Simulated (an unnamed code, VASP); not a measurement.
**SnF2 in two plane-wave programs**

One calculation is typed for both programs; each brings its own data sets and cutoff. How far apart do they land?

Program: the unnamed code. Level of theory: plane waves, with VASP 6.6.1 beside it; single point at LDA. Results are calculated unless marked as measured.

**1. Starting point**

Symmetry: C2/c, No. 15, monoclinic system. The conventional cell has a = 13.353 Å, b = 4.907 Å, c = 13.786 Å, α = 90.00°, β = 109.29°, γ = 90.00°. Sn has 5 F at 2.05 to 2.49 Å nearest. Nearest to Sn lie 3 F at 2.06 to 2.16 Å. Nearest to F lie 2 Sn at 2.16 to 2.28 Å. Nearest to F lie 2 Sn at 2.06 to 2.49 Å. Nearest to F lie 2 Sn at 2.05 to 2.39 Å. Nearest to F lie 2 Sn at 2.10 to 2.20 Å. Farther neighbours and most contacts between anions are not listed.

**2. VASP: single point, LDA**

A single point gives forces, pressure and levels at one fixed geometry, so differences don't come from the geometry; what else differs is listed under the comparison.

Lines of VASP's logs that name or quote its potential files are left out.

Contents of INCAR:

```
SYSTEM = SnF2
PREC = Accurate
ENCUT = 520
EDIFF = 1E-07
NELM = 100
ISMEAR = 0
SIGMA = 0.01
LREAL = Auto
ALGO = Fast
GGA = CA
NBANDS = 138
LORBIT = 11
LWAVE = .FALSE.
LCHARG = .FALSE.
KPAR = 4
NCORE = 2
```

Contents of POSCAR:

```
SnF2
1.0
    6.6766000000     -2.4536500000      0.0000000000
    6.6766000000      2.4536500000      0.0000000000
   -4.5542004588      0.0000000000     13.0120349746
Sn F
8 16
Direct
    0.5995300000      0.6364900000      0.1868300000
    0.3635100000      0.4004700000      0.3131700000
    0.4004700000      0.3635100000      0.8131700000
    0.6364900000      0.5995300000      0.6868300000
    0.8613000000      0.8830400000      0.0570400000
    0.1169600000      0.1387000000      0.4429600000
    0.1387000000      0.1169600000      0.9429600000
    0.8830400000      0.8613000000      0.5570400000
    0.7990500000      0.1418500000      0.4152900000
    0.8581500000      0.2009500000      0.0847100000
    0.2009500000      0.8581500000      0.5847100000
    0.1418500000      0.7990500000      0.9152900000
    0.5173100000      0.8307100000      0.0382800000
    0.1692900000      0.4826900000      0.4617200000
    0.4826900000      0.1692900000      0.9617200000
    0.8307100000      0.5173100000      0.5382800000
    0.5045900000      0.0173300000      0.3080200000
    0.9826700000      0.4954100000      0.1919800000
    0.4954100000      0.9826700000      0.6919800000
    0.0173300000      0.5045900000      0.8080200000
    0.6050000000      0.1628000000      0.1791800000
    0.8372000000      0.3950000000      0.3208200000
    0.3950000000      0.8372000000      0.8208200000
    0.1628000000      0.6050000000      0.6791800000
```

Contents of KPOINTS:

```
Automatic mesh
0
Gamma
4 4 2
0 0 0
```

The projector-augmented-wave data sets are Sn_d and F (PBE family, release 64).

Launch:

```bash
mpirun -np 8 vasp_std
```

Numbers of over 12 decimals in the logs are rounded to 6 here.

Output:

```text
[banner, memory and clock lines left out]
running    8 mpi-ranks, on    1 nodes
 distrk:  each k-point on    2 cores,    4 groups
 distr:  one band on    2 cores,    1 groups

 POSCAR found type information on POSCAR SnF
 POSCAR found :  2 types and      24 ions
|                                                                             |
|               ----> ADVICE to this user running VASP <----                  |
|                                                                             |
|     You enforced a specific xc type in the INCAR file but a different       |
|     [... a line on the potential file left out ...]
|     I HOPE YOU KNOW WHAT YOU ARE DOING!                                     |
|                                                                             |

 LDA part: xc-table for (Slater(with rela. corr.)+CA(PZ))
 , standard interpolation
 POSCAR, INCAR and KPOINTS ok, starting setup
 FFT: planning ... GRIDC
 FFT: planning ... GRID_SOFT
 FFT: planning ... GRID
 WAVECAR not read
 entering main loop
       N       E                     dE             d eps       ncg     rms          rms(c)
DAV:   1     0.402497718988E+04    0.40250E+04   -0.95787E+04  4288   0.228E+03
DAV:   2     0.828245350194E+03   -0.31967E+04   -0.30297E+04  4152   0.730E+02
DAV:   3    -0.330813809268E+02   -0.86133E+03   -0.81190E+03  4164   0.301E+02
DAV:   4    -0.134141846528E+03   -0.10106E+03   -0.98545E+02  4350   0.107E+02
DAV:   5    -0.138148106437E+03   -0.40063E+01   -0.39622E+01  4256   0.227E+01    0.184E+01
RMM:   6    -0.127768951272E+03    0.10379E+02   -0.32023E+01  5007   0.157E+01    0.652E+00
RMM:   7    -0.127725400512E+03    0.43551E-01   -0.40801E+00  5369   0.612E+00    0.462E+00
RMM:   8    -0.127565906025E+03    0.15949E+00   -0.12125E+00  5198   0.380E+00    0.109E+00
RMM:   9    -0.127576770762E+03   -0.10865E-01   -0.52096E-01  6385   0.176E+00    0.529E-01
RMM:  10    -0.127577401220E+03   -0.63046E-03   -0.36954E-02  5892   0.609E-01    0.432E-01
RMM:  11    -0.127577569834E+03   -0.16861E-03   -0.16919E-02  5260   0.441E-01    0.193E-01
RMM:  12    -0.127577250901E+03    0.31893E-03   -0.45304E-03  5911   0.218E-01    0.568E-02
RMM:  13    -0.127577314196E+03   -0.63294E-04   -0.76906E-04  6214   0.836E-02    0.342E-02
RMM:  14    -0.127577324425E+03   -0.10229E-04   -0.13318E-04  5805   0.443E-02    0.184E-02
RMM:  15    -0.127577326091E+03   -0.16667E-05   -0.29127E-05  5779   0.185E-02    0.929E-03
RMM:  16    -0.127577325040E+03    0.10511E-05   -0.10400E-05  5622   0.109E-02    0.267E-03
WARNING in EDDRMM: call to ZHEGV failed, returncode =   8  4    126
RMM:  17    -0.127577325288E+03   -0.24766E-06   -0.29966E-06  6303   0.540E-03    0.252E-03
 num prob  num prob  num prob  num prob  num prob WARNING in EDDRMM: call to ZHEGV failed, returncode =   8  4    130
RMM:  18    -0.127577325230E+03    0.57549E-07   -0.41449E-07  4553   0.255E-03
   1 F= -.12757733E+03 E0= -.12757733E+03  d E =-.351723E-17
```

Parts of OUTCAR (step 2):

```text
ion  position               nearest neighbor table
   1  0.600  0.636  0.187-  18 2.05  22 2.20  10 2.28  17 2.39  13 2.49
   2  0.364  0.400  0.313-  17 2.05  21 2.20   9 2.28  18 2.39  14 2.49
   3  0.400  0.364  0.813-  20 2.05  24 2.20  12 2.28  19 2.39  15 2.49
   4  0.636  0.600  0.687-  19 2.05  23 2.20  11 2.28  20 2.39  16 2.49
   5  0.861  0.883  0.057-  15 2.06  21 2.10  10 2.16  13 2.67
   6  0.117  0.139  0.443-  16 2.06  22 2.10   9 2.16  14 2.67
   7  0.139  0.117  0.943-  13 2.06  23 2.10  12 2.16  15 2.67
   8  0.883  0.861  0.557-  14 2.06  24 2.10  11 2.16  16 2.67
   9  0.799  0.142  0.415-   6 2.16   2 2.28
  10  0.858  0.201  0.085-   5 2.16   1 2.28
  11  0.201  0.858  0.585-   8 2.16   4 2.28
  12  0.142  0.799  0.915-   7 2.16   3 2.28
  13  0.517  0.831  0.038-   7 2.06   1 2.49   5 2.67
  14  0.169  0.483  0.462-   8 2.06   2 2.49   6 2.67
  15  0.483  0.169  0.962-   5 2.06   3 2.49   7 2.67
  16  0.831  0.517  0.538-   6 2.06   4 2.49   8 2.67
  17  0.505  0.017  0.308-   2 2.05   1 2.39
  18  0.983  0.495  0.192-   1 2.05   2 2.39
  19  0.495  0.983  0.692-   4 2.05   3 2.39
  20  0.017  0.505  0.808-   3 2.05   4 2.39
  21  0.605  0.163  0.179-   5 2.10   2 2.20
  22  0.837  0.395  0.321-   6 2.10   1 2.20
  23  0.395  0.837  0.821-   7 2.10   4 2.20
  24  0.163  0.605  0.679-   8 2.10   3 2.20

  LATTYP: Found a base centered monoclinic cell.
 ALAT       =    13.3532000000
 B/A-ratio  =     0.3674999251
 C/A-ratio  =     1.0324117066
 COS(beta)  =    -0.3303496633

 Subroutine GETGRP returns: Found  4 space group operations
 (whereof  2 operations were pure point group operations)

The static configuration has the point symmetry S_2 .
 The point group associated with its full space group is C_2h.

 Found     14 irreducible k-points:

   k-points           NKPTS =     14   k-points in BZ     NKDIM =     14   number of bands    NBANDS=    138

   dimension x,y,z NGX =    54 NGY =   54 NGZ =  108
   dimension x,y,z NGXF=   108 NGYF=  108 NGZF=  216

   ENCUT  =  520.0 eV  38.22 Ry    6.18 a.u.  13.23 13.23 25.63*2*pi/ulx,y,z

   NELECT =     224.0000    total number of electrons

 k-points in reciprocal lattice and weights: Automatic mesh
   0.00000000  0.00000000  0.00000000       0.031
   0.25000000  0.00000000  0.00000000       0.125
   0.50000000  0.00000000  0.00000000       0.062
   0.25000000  0.25000000  0.00000000       0.062
   0.50000000  0.25000000  0.00000000       0.125
  -0.25000000  0.25000000  0.00000000       0.062
   0.50000000  0.50000000  0.00000000       0.031
   0.00000000  0.00000000  0.50000000       0.031
   0.25000000  0.00000000  0.50000000       0.125
[...]
-0.25000000  0.25000000  0.50000000       0.062
   0.50000000  0.50000000  0.50000000       0.031

 average (electrostatic) potential at core
       1-103.0710       2-103.0710       3-103.0710       4-103.0710       5-103.1126
       6-103.1126       7-103.1126       8-103.1126       9 -76.1870      10 -76.1870
      11 -76.1870      12 -76.1870      13 -76.2852      14 -76.2852      15 -76.2852
      16 -76.2852      17 -76.0689      18 -76.0689      19 -76.0689      20 -76.0689
      21 -76.3107      22 -76.3107      23 -76.3107      24 -76.3107

 E-fermi :   2.1831

 k-point     1 :       0.0000    0.0000    0.0000
  band No.  band energies     occupation
    ...
    108       1.3329      2.00000
    109       1.6498      2.00000
    110       1.6695      2.00000
    111       1.7196      2.00000
    112       1.8360      2.00000
    113       5.2433      0.00000
    114       5.9697      0.00000
    115       6.0443      0.00000
    116       6.0956      0.00000
    117       6.1112      0.00000
    ...

 k-point     2 :       0.2500    0.0000    0.0000
  band No.  band energies     occupation
    ...
    108       1.2728      2.00000
    109       1.5641      2.00000
    110       1.5969      2.00000
    111       1.7111      2.00000
    112       1.8249      2.00000
    113       5.3299      0.00000
    114       5.9561      0.00000
    115       6.0059      0.00000
    116       6.0772      0.00000
    117       6.2676      0.00000
    ...

 k-point     3 :       0.5000    0.0000    0.0000
  band No.  band energies     occupation
    ...
    108       1.1404      2.00000
    109       1.2051      2.00000
    110       1.3674      2.00000
    111       1.5967      2.00000
    112       1.6752      2.00000
    113       5.4513      0.00000
    114       5.4598      0.00000
    115       5.7940      0.00000
    116       6.1328      0.00000
    117       6.2625      0.00000
    ...

  Total       -7.1520216     -4.0532980     -5.3104089      0.0000000      0.0000000      0.3542775
  in kB      -26.8779545    -15.2326664    -19.9570047      0.0000000      0.0000000      1.3314073
  external PRESSURE =     -20.6892085 kB  Pullay stress =       0.0000000 kB

  energy-cutoff  :      520.00
  volume of cell :      426.33
      direct lattice vectors                 reciprocal lattice vectors
     6.676600000 -2.453650000  0.000000000     0.074888416 -0.203778045  0.026210878
     6.676600000  2.453650000  0.000000000     0.074888416  0.203778045  0.026210878
    -4.554200459  0.000000000 13.012034975     0.000000000  0.000000000  0.076851930

 POSITION                                       TOTAL-FORCE (eV/Angst)
 -----------------------------------------------------------------------------------
      7.40155      0.09069      2.43104         0.067990      0.037403     -0.012342
      3.67455      0.09069      4.07498        -0.067990      0.037403      0.012342
      1.39745     -0.09069     10.58100        -0.067990     -0.037403      0.012342
      5.12445     -0.09069      8.93706         0.067990     -0.037403     -0.012342
     11.38649      0.05334      0.74221         0.011550     -0.199350      0.021491
     -0.31039      0.05334      5.76381        -0.011550     -0.199350     -0.021491
     -2.58749     -0.05334     12.26983        -0.011550      0.199350     -0.021491
      9.10939     -0.05334      7.24822         0.011550      0.199350      0.021491
      4.39070     -1.61254      5.40377        -0.055516     -0.003009      0.012715
      6.68540     -1.61254      1.10225         0.055516     -0.003009     -0.012715
      4.40830      1.61254      7.60827         0.055516      0.003009     -0.012715
      2.11360      1.61254     11.90979        -0.055516      0.003009      0.012715
      8.82586      0.76897      0.49810         0.053967     -0.243076      0.249392
      2.25024      0.76897      6.00792        -0.053967     -0.243076     -0.249392
     -0.02686     -0.76897     12.51393        -0.053967      0.243076     -0.249392
      6.54876     -0.76897      7.00412         0.053967      0.243076      0.249392
      2.08187     -1.19557      4.00797        -0.186995     -0.098266     -0.058007
      8.99423     -1.19557      2.49805         0.186995     -0.098266      0.058007
      6.71713      1.19557      9.00407         0.186995      0.098266      0.058007
     -0.19523      1.19557     10.51398        -0.186995      0.098266     -0.058007
      4.31027     -1.08500      2.33150        -0.000079      0.094263      0.113776
      6.76583     -1.08500      4.17452         0.000079      0.094263     -0.113776
      4.48873      1.08500     10.68054         0.000079     -0.094263     -0.113776
      2.03317      1.08500      8.83751        -0.000079     -0.094263      0.113776
 -----------------------------------------------------------------------------------
    total drift:                                0.000000     -0.000000      0.000000

  FREE ENERGIE OF THE ION-ELECTRON SYSTEM (eV)
  ---------------------------------------------------
  free  energy   TOTEN  =      -127.5773252305 eV

  energy  without entropy=     -127.5773252305  energy(sigma->0) =     -127.57732523

 total charge
# of ion       s       p       d       tot
------------------------------------------
    1        1.364   0.570  10.068  12.002
    2        1.364   0.570  10.068  12.002
    3        1.364   0.570  10.068  12.002
    4        1.364   0.570  10.068  12.002
    5        1.355   0.611  10.075  12.041
    6        1.355   0.611  10.075  12.041
    7        1.355   0.611  10.075  12.041
    8        1.355   0.611  10.075  12.041
    9        1.736   4.313   0.000   6.048
   10        1.736   4.313   0.000   6.048
   11        1.736   4.313   0.000   6.048
   12        1.736   4.313   0.000   6.048
   13        1.736   4.314   0.000   6.050
   14        1.736   4.314   0.000   6.050
   15        1.736   4.314   0.000   6.050
   16        1.736   4.314   0.000   6.050
   17        1.735   4.316   0.000   6.051
   18        1.735   4.316   0.000   6.051
   19        1.735   4.316   0.000   6.051
   20        1.735   4.316   0.000   6.051
   21        1.735   4.328   0.000   6.062
   22        1.735   4.328   0.000   6.062
   23        1.735   4.328   0.000   6.062
   24        1.735   4.328   0.000   6.062
--------------------------------------------------
tot         38.642  73.808  80.572 193.022

[... 3 further parts left out ...]
```

The run ends at a pressure of -2.07 GPa, with forces up to 0.35 eV/Å.

(Continued in part 2 of 2.)

[Lines on the potential files, build, host, timing and source positions are cut from VASP's logs without a mark.]

[Logs are printed without paths, hosts, clocks, repeated set-up lines and the standing remarks that a program may print on its own settings, such as how far it seeks lower states.]

[Hosts, paths, dates, database ids (printed as entryN), source tags and the programs' standing remarks are cut or masked in the printed files.]
